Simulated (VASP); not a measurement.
**A VASP study of VCrO4 (optB86b-vdW + U): structure first, properties next**

How well does optB86b-vdW + U reproduce what experiment finds for VCrO4? The cell is relaxed first, and properties follow on it. The steps: full relaxation (optB86b-vdW + U), second relaxation, density, ELF and potential (optB86b-vdW + U), band structure (optB86b-vdW + U), total and projected DOS (optB86b-vdW + U) and zone-centre phonons (optB86b-vdW + U). The start is a cell from a database of measured crystal structures.

Calculated with VASP 6.6.1; optB86b-vdW, DFT+U (Cr d 4 eV, V d 5 eV), spin-polarised from a ferromagnetic start; plane waves and PAW (V_sv, Cr_pv, O).

**Measured values to reproduce.**

For CrVO4, orthorhombic CrVO4-type (phase III) (solid-state synthesised polycrystal, 300 K), “High-pressure characterization of multifunctional CrVO4” (2020, arxiv:2004.08072) gives, by powder XRD: lattice constant a (a, Cmcm cell) 5.568 ± 0.004 Å [atomic positions fixed to database values, not refined]; lattice constant b (b, Cmcm cell) 8.208 ± 0.007 Å [atomic positions fixed to database values, not refined]; lattice constant c (c, Cmcm cell) 5.977 ± 0.003 Å [atomic positions fixed to database values, not refined].

**1. Set-up**

Before any relaxation, the start is as follows. Symmetry: Cmcm, No. 63, orthorhombic system. Conventional cell: a = 5.568 Å, b = 8.208 Å, c = 5.977 Å, α = 90.00°, β = 90.00°, γ = 90.00°. V has 4 O at 1.63 to 1.71 Å nearest. Cr has 6 O at 1.98 to 2.05 Å nearest. Nearest to O lie 1 V at 1.63 Å and 1 Cr at 1.98 Å. Nearest to O lie 1 V at 1.71 Å and 2 Cr at 2.05 Å. Farther neighbours and most contacts between anions are not listed.

**2. Full relaxation (optB86b-vdW + U)**

The start need not lie at this functional's minimum. ISIF = 3 frees volume, shape and positions, and EDIFFG sets the threshold on forces and stress at which the search stops. optB86b-vdW pairs nonlocal correlation with a less repulsive exchange of B86b form. LUSE_VDW switches on a nonlocal correlation term for dispersion. A Hubbard U penalises fractional filling of the localised shell, which semilocal functionals favour.

Input file INCAR:

```
SYSTEM = VCrO4
PREC = Accurate
ENCUT = 520
EDIFF = 1E-06
NELM = 100
ISMEAR = 0
SIGMA = 0.05
LREAL = .FALSE.
ALGO = Normal
GGA = MK
AGGAC = 0
LUSE_VDW = .TRUE.
PARAM1 = 0.1234
PARAM2 = 1
LASPH = .TRUE.
NBANDS = 73
ISPIN = 2
MAGMOM = 2 2 3 3 0 0 0 0 0 0 0 0
LDAU = .TRUE.
LDAUTYPE = 2
LDAUL = 2 2 -1
LDAUU = 5 4 0
LDAUJ = 0 0 0
LDAUPRINT = 1
LMAXMIX = 4
LORBIT = 11
LWAVE = .FALSE.
LCHARG = .FALSE.
KPAR = 8
IBRION = 2
NSW = 60
ISIF = 3
EDIFFG = -0.01
```

Input file POSCAR:

```
VCrO4
1.0
    2.7840000000     -4.1040000000      0.0000000000
    2.7840000000      4.1040000000      0.0000000000
    0.0000000000      0.0000000000      5.9770000000
V Cr O
2 2 8
Direct
    0.6450000000      0.3550000000      0.2500000000
    0.3550000000      0.6450000000      0.7500000000
    0.0000000000      0.0000000000      0.0000000000
    0.0000000000      0.0000000000      0.5000000000
    0.7590000000      0.2410000000      0.0260000000
    0.2410000000      0.7590000000      0.5260000000
    0.2410000000      0.7590000000      0.9740000000
    0.7590000000      0.2410000000      0.4740000000
    0.7760000000      0.7260000000      0.2500000000
    0.2240000000      0.2740000000      0.7500000000
    0.7260000000      0.7760000000      0.7500000000
    0.2740000000      0.2240000000      0.2500000000
```

Input file KPOINTS:

```
Automatic mesh
0
Gamma
4 4 4
0 0 0
```

The projector-augmented-wave data sets are V_sv, Cr_pv and O (PBE family, release 64).

Command:

```console
$ mpirun -np 8 vasp_std
```

The log of the run:

```text
[banner, memory and clock lines left out]
running    8 mpi-ranks, on    1 nodes
 distrk:  each k-point on    1 cores,    8 groups
 distr:  one band on    1 cores,    1 groups

 POSCAR found type information on POSCAR V CrO
 POSCAR found :  3 types and      12 ions
|                                                                             |
|           W    W    AA    RRRRR   N    N  II  N    N   GGGG   !!!           |
|           W    W   A  A   R    R  NN   N  II  NN   N  G    G  !!!           |
|           W    W  A    A  R    R  N N  N  II  N N  N  G       !!!           |
|           W WW W  AAAAAA  RRRRR   N  N N  II  N  N N  G  GGG   !            |
|           WW  WW  A    A  R   R   N   NN  II  N   NN  G    G                |
|           W    W  A    A  R    R  N    N  II  N    N   GGGG   !!!           |
|                                                                             |
|     For optimal performance we recommend to set                             |
|       NCORE = 2 up to number-of-cores-per-socket                            |
|     NCORE specifies how many cores store one orbital (NPAR=cpu/NCORE).      |
|     This setting can greatly improve the performance of VASP for DFT.       |
|     The default, NCORE=1 might be grossly inefficient on modern             |
|     multi-core architectures or massively parallel machines. Do your        |
|     Unfortunately you need to use the default for GW and RPA                |
|     calculations (for HF NCORE is supported but not extensively tested      |
|     yet).                                                                   |
|                                                                             |

|                                                                             |
|               ----> ADVICE to this user running VASP <----                  |
|                                                                             |
|     You have switched on vdW-DFT.                                           |
|     This routine was written and supplied by Jiri Klimes. We recommend      |
|     that you carefully read and cite the following publications:            |
|       J. Klimes, D.R. Bowler, A. Michelides                                 |
|          J. Phys.: Cond Matt. 22 022201 (2010)                              |
|       J. Klimes, D.R. Bowler, A. Michelides                                 |
|          Phys. Rev. B. 83, 195131 (2011)                                    |
|     and references therein.                                                 |
|                                                                             |

|                                                                             |
|               ----> ADVICE to this user running VASP <----                  |
|                                                                             |
|     You enforced a specific xc type in the INCAR file but a different       |
|     [... a line on the potential file left out ...]
|     I HOPE YOU KNOW WHAT YOU ARE DOING!                                     |
|                                                                             |

 LDA part: xc-table for (Slater+PW92), standard interpolation
 POSCAR, INCAR and KPOINTS ok, starting setup
 FFT: planning ... GRIDC
 FFT: planning ... GRID_SOFT
 FFT: planning ... GRID
 WAVECAR not read
 entering main loop
       N       E                     dE             d eps       ncg     rms          rms(c)
DAV:   1     0.136513788804E+04    0.13651E+04   -0.53252E+04  6140   0.145E+03
DAV:   2     0.424110654978E+02   -0.13227E+04   -0.12273E+04  6375   0.465E+02
DAV:   3    -0.863891535346E+02   -0.12880E+03   -0.12599E+03  6732   0.160E+02
DAV:   4    -0.893029856654E+02   -0.29138E+01   -0.29033E+01  6928   0.254E+01
DAV:   5    -0.893566063946E+02   -0.53621E-01   -0.53575E-01  8549   0.309E+00    0.863E+01
DAV:   6    -0.670730004539E+02    0.22284E+02   -0.13488E+02  7555   0.837E+01    0.326E+01
DAV:   7    -0.670783057026E+02   -0.53052E-02   -0.68443E+01  6704   0.691E+01    0.402E+01
DAV:   8    -0.640096354682E+02    0.30687E+01   -0.67324E+00  6895   0.162E+01    0.212E+01
DAV:   9    -0.628309508984E+02    0.11787E+01   -0.23267E+00  7956   0.150E+01    0.389E+00
DAV:  10    -0.628870919032E+02   -0.56141E-01   -0.53272E-01  6838   0.330E+00    0.203E+00
DAV:  11    -0.628658336490E+02    0.21258E-01   -0.11286E-01  7170   0.177E+00    0.592E-01
DAV:  12    -0.628674449430E+02   -0.16113E-02   -0.85600E-03  6950   0.516E-01    0.371E-01
DAV:  13    -0.628677262344E+02   -0.28129E-03   -0.17062E-03  6790   0.234E-01    0.210E-01
DAV:  14    -0.628683593698E+02   -0.63314E-03   -0.70099E-04  6910   0.189E-01    0.144E-01
DAV:  15    -0.628683650775E+02   -0.57077E-05   -0.21774E-04  6714   0.107E-01    0.466E-02
DAV:  16    -0.628683832884E+02   -0.18211E-04   -0.39645E-05  6732   0.279E-02    0.292E-02
DAV:  17    -0.628683997839E+02   -0.16495E-04   -0.23029E-05  7257   0.221E-02    0.126E-02
DAV:  18    -0.628684022526E+02   -0.24687E-05   -0.67705E-06  5934   0.111E-02    0.881E-03
DAV:  19    -0.628684027118E+02   -0.45920E-06   -0.21568E-06  4318   0.700E-03
   1 F= -.62868403E+02 E0= -.62868403E+02  d E =-.628684E+02  mag=     6.0000
 curvature:   0.00 expect dE= 0.000E+00 dE for cont linesearch  0.000E+00
 trial: gam= 0.00000 g(F)=  0.416E+01 g(S)=  0.187E+01 ort = 0.000E+00 (trialstep = 0.100E+01)
 search vector abs. value=  0.603E+01
 bond charge predicted
       N       E                     dE             d eps       ncg     rms          rms(c)
DAV:   1    -0.783586018795E+02   -0.15490E+02   -0.14985E+03  6141   0.208E+02    0.104E+03
DAV:   2    -0.106896305089E+03   -0.28538E+02   -0.41759E+02  7131   0.154E+02    0.121E+03
DAV:   3    -0.724858771071E+02    0.34410E+02   -0.41950E+01  6849   0.409E+01    0.394E+02
DAV:   4    -0.615668152807E+02    0.10919E+02   -0.29276E+01  7476   0.303E+01    0.253E+02
DAV:   5    -0.622475628769E+02   -0.68075E+00   -0.83043E+00  6509   0.202E+01    0.230E+02
DAV:   6    -0.622030315821E+02    0.44531E-01   -0.33140E+00  6859   0.131E+01    0.166E+02
DAV:   7    -0.614419408131E+02    0.76109E+00   -0.91479E-01  6531   0.752E+00    0.831E+01
DAV:   8    -0.611468219950E+02    0.29512E+00   -0.65106E-01  7701   0.694E+00    0.903E+00
DAV:   9    -0.611140647249E+02    0.32757E-01   -0.16777E-01  6628   0.185E+00    0.381E+00
DAV:  10    -0.610973861125E+02    0.16679E-01   -0.25238E-02  6905   0.940E-01    0.305E+00
DAV:  11    -0.610974359887E+02   -0.49876E-04   -0.21126E-02  6848   0.662E-01    0.288E+00
DAV:  12    -0.611003004215E+02   -0.28644E-02   -0.19774E-02  6980   0.674E-01    0.879E-01
DAV:  13    -0.611014740372E+02   -0.11736E-02   -0.44404E-03  6878   0.303E-01    0.980E-01
DAV:  14    -0.611020698771E+02   -0.59584E-03   -0.14325E-03  6687   0.192E-01    0.259E-01
DAV:  15    -0.611026243190E+02   -0.55444E-03   -0.25686E-03  7198   0.234E-01    0.808E-01
DAV:  16    -0.611027513059E+02   -0.12699E-03   -0.56194E-04  7192   0.104E-01    0.948E-02
DAV:  17    -0.611027938533E+02   -0.42547E-04   -0.17303E-04  6862   0.471E-02    0.171E-01
DAV:  18    -0.611028040239E+02   -0.10171E-04   -0.47109E-05  6877   0.230E-02    0.491E-02
DAV:  19    -0.611028069902E+02   -0.29662E-05   -0.83357E-06  6044   0.124E-02    0.164E-02
DAV:  20    -0.611028078622E+02   -0.87206E-06   -0.98920E-07  3926   0.517E-03
   2 F= -.61102808E+02 E0= -.61102808E+02  d E =0.176559E+01  mag=     6.0000
[... from here on, the cycles between the ionic steps are left out ...]
   3 F= -.63811703E+02 E0= -.63811703E+02  d E =-.943301E+00  mag=     6.0000
   4 F= -.63814694E+02 E0= -.63814694E+02  d E =-.946291E+00  mag=     6.0000
   5 F= -.63814807E+02 E0= -.63814807E+02  d E =-.946404E+00  mag=     6.0000
   6 F= -.63801102E+02 E0= -.63801102E+02  d E =0.137050E-01  mag=     6.0000
   7 F= -.63852332E+02 E0= -.63852332E+02  d E =-.375256E-01  mag=     6.0000
   8 F= -.63870981E+02 E0= -.63870981E+02  d E =-.186485E-01  mag=     6.0000
   9 F= -.63870981E+02 E0= -.63870981E+02  d E =-.186486E-01  mag=     6.0000
  10 F= -.63878452E+02 E0= -.63878452E+02  d E =-.747090E-02  mag=     6.0000
  11 F= -.63880728E+02 E0= -.63880728E+02  d E =-.974726E-02  mag=     6.0000
  12 F= -.63884151E+02 E0= -.63884151E+02  d E =-.342215E-02  mag=     6.0000
  13 F= -.63884205E+02 E0= -.63884205E+02  d E =-.347620E-02  mag=     6.0000
  14 F= -.63885379E+02 E0= -.63885379E+02  d E =-.117452E-02  mag=     6.0000
  15 F= -.63885420E+02 E0= -.63885420E+02  d E =-.121515E-02  mag=     6.0000
  16 F= -.63886088E+02 E0= -.63886088E+02  d E =-.668468E-03  mag=     6.0000
  17 F= -.63886118E+02 E0= -.63886118E+02  d E =-.698322E-03  mag=     6.0000
  18 F= -.63886361E+02 E0= -.63886361E+02  d E =-.242574E-03  mag=     6.0000
  19 F= -.63886524E+02 E0= -.63886524E+02  d E =-.405901E-03  mag=     6.0000
  20 F= -.63886662E+02 E0= -.63886662E+02  d E =-.137729E-03  mag=     6.0000
  21 F= -.63886690E+02 E0= -.63886690E+02  d E =-.165630E-03  mag=     6.0000
  22 F= -.63886696E+02 E0= -.63886696E+02  d E =-.171998E-03  mag=     6.0000
  23 F= -.63886701E+02 E0= -.63886701E+02  d E =-.176644E-03  mag=     6.0000
  24 F= -.63886698E+02 E0= -.63886698E+02  d E =-.174372E-03  mag=     6.0000
  25 F= -.63886700E+02 E0= -.63886700E+02  d E =-.176301E-03  mag=     6.0000
  26 F= -.63886700E+02 E0= -.63886700E+02  d E =-.176176E-03  mag=     6.0000
  27 F= -.63886758E+02 E0= -.63886758E+02  d E =-.580901E-04  mag=     6.0000
  28 F= -.63886870E+02 E0= -.63886870E+02  d E =-.169928E-03  mag=     6.0000
  29 F= -.63886813E+02 E0= -.63886813E+02  d E =-.112869E-03  mag=     6.0000
  30 F= -.63886891E+02 E0= -.63886891E+02  d E =-.191048E-03  mag=     6.0000
  31 F= -.63886939E+02 E0= -.63886939E+02  d E =-.479333E-04  mag=     6.0000
  32 F= -.63887034E+02 E0= -.63887034E+02  d E =-.142451E-03  mag=     6.0000
  33 F= -.63887013E+02 E0= -.63887013E+02  d E =-.122046E-03  mag=     6.0000
  34 F= -.63887063E+02 E0= -.63887063E+02  d E =-.172177E-03  mag=     6.0000
  35 F= -.63887109E+02 E0= -.63887109E+02  d E =-.455242E-04  mag=     6.0000
  36 F= -.63887116E+02 E0= -.63887116E+02  d E =-.521899E-04  mag=     6.0000
 curvature:  -0.75 expect dE=-0.465E-04 dE for cont linesearch -0.901E-07
 trial: gam= 0.26076 g(F)=  0.405E-04 g(S)=  0.220E-04 ort =-0.107E-04 (trialstep = 0.280E+00)
 search vector abs. value=  0.121E-03
 bond charge predicted
       N       E                     dE             d eps       ncg     rms          rms(c)
DAV:   1    -0.638871259176E+02   -0.10094E-04   -0.22633E-03  6541   0.304E-01    0.201E-02
DAV:   2    -0.638871327857E+02   -0.68681E-05   -0.11957E-04  6625   0.547E-02    0.221E-02
DAV:   3    -0.638871314256E+02    0.13601E-05   -0.57195E-06  6316   0.184E-02    0.754E-03
DAV:   4    -0.638871308771E+02    0.54851E-06   -0.19317E-06  4579   0.105E-02
  37 F= -.63887131E+02 E0= -.63887131E+02  d E =-.153292E-04  mag=     6.0000
 ZBRENT: can't locate minimum, use default step
 trial-energy change:   -0.000015  1 .order   -0.000016   -0.000017   -0.000015
 step:   1.1213(harm=  2.1241)  dis= 0.00110  next Energy=   -63.887179 (dE=-0.634E-04)
 reached required accuracy - stopping structural energy minimisation
```

The job ended after 90 min (8 MPI ranks of AMD EPYC 7R43, shared host; peak memory 8 GiB).

Lines that name or quote the potential files are left out of all logs, and their timing lines are given in words.

(Continued in part 2 of 8.)

[Lines on the potential files, build, host, timing and source positions are cut from VASP's logs without a mark.]

[Logs are printed without paths, hosts, clocks, repeated set-up lines and the standing remarks that a program may print on its own settings, such as how far it seeks lower states.]

[Hosts, paths, dates, database ids (printed as entryN), source tags and the programs' standing remarks are cut or masked in the printed files.]

[A measured line is paired with the nearest computed mode of its activity, which favours agreement.]

[In band tables of VASP the shares of atoms and orbitals are scaled to a sum of 1 inside the atoms' spheres.]
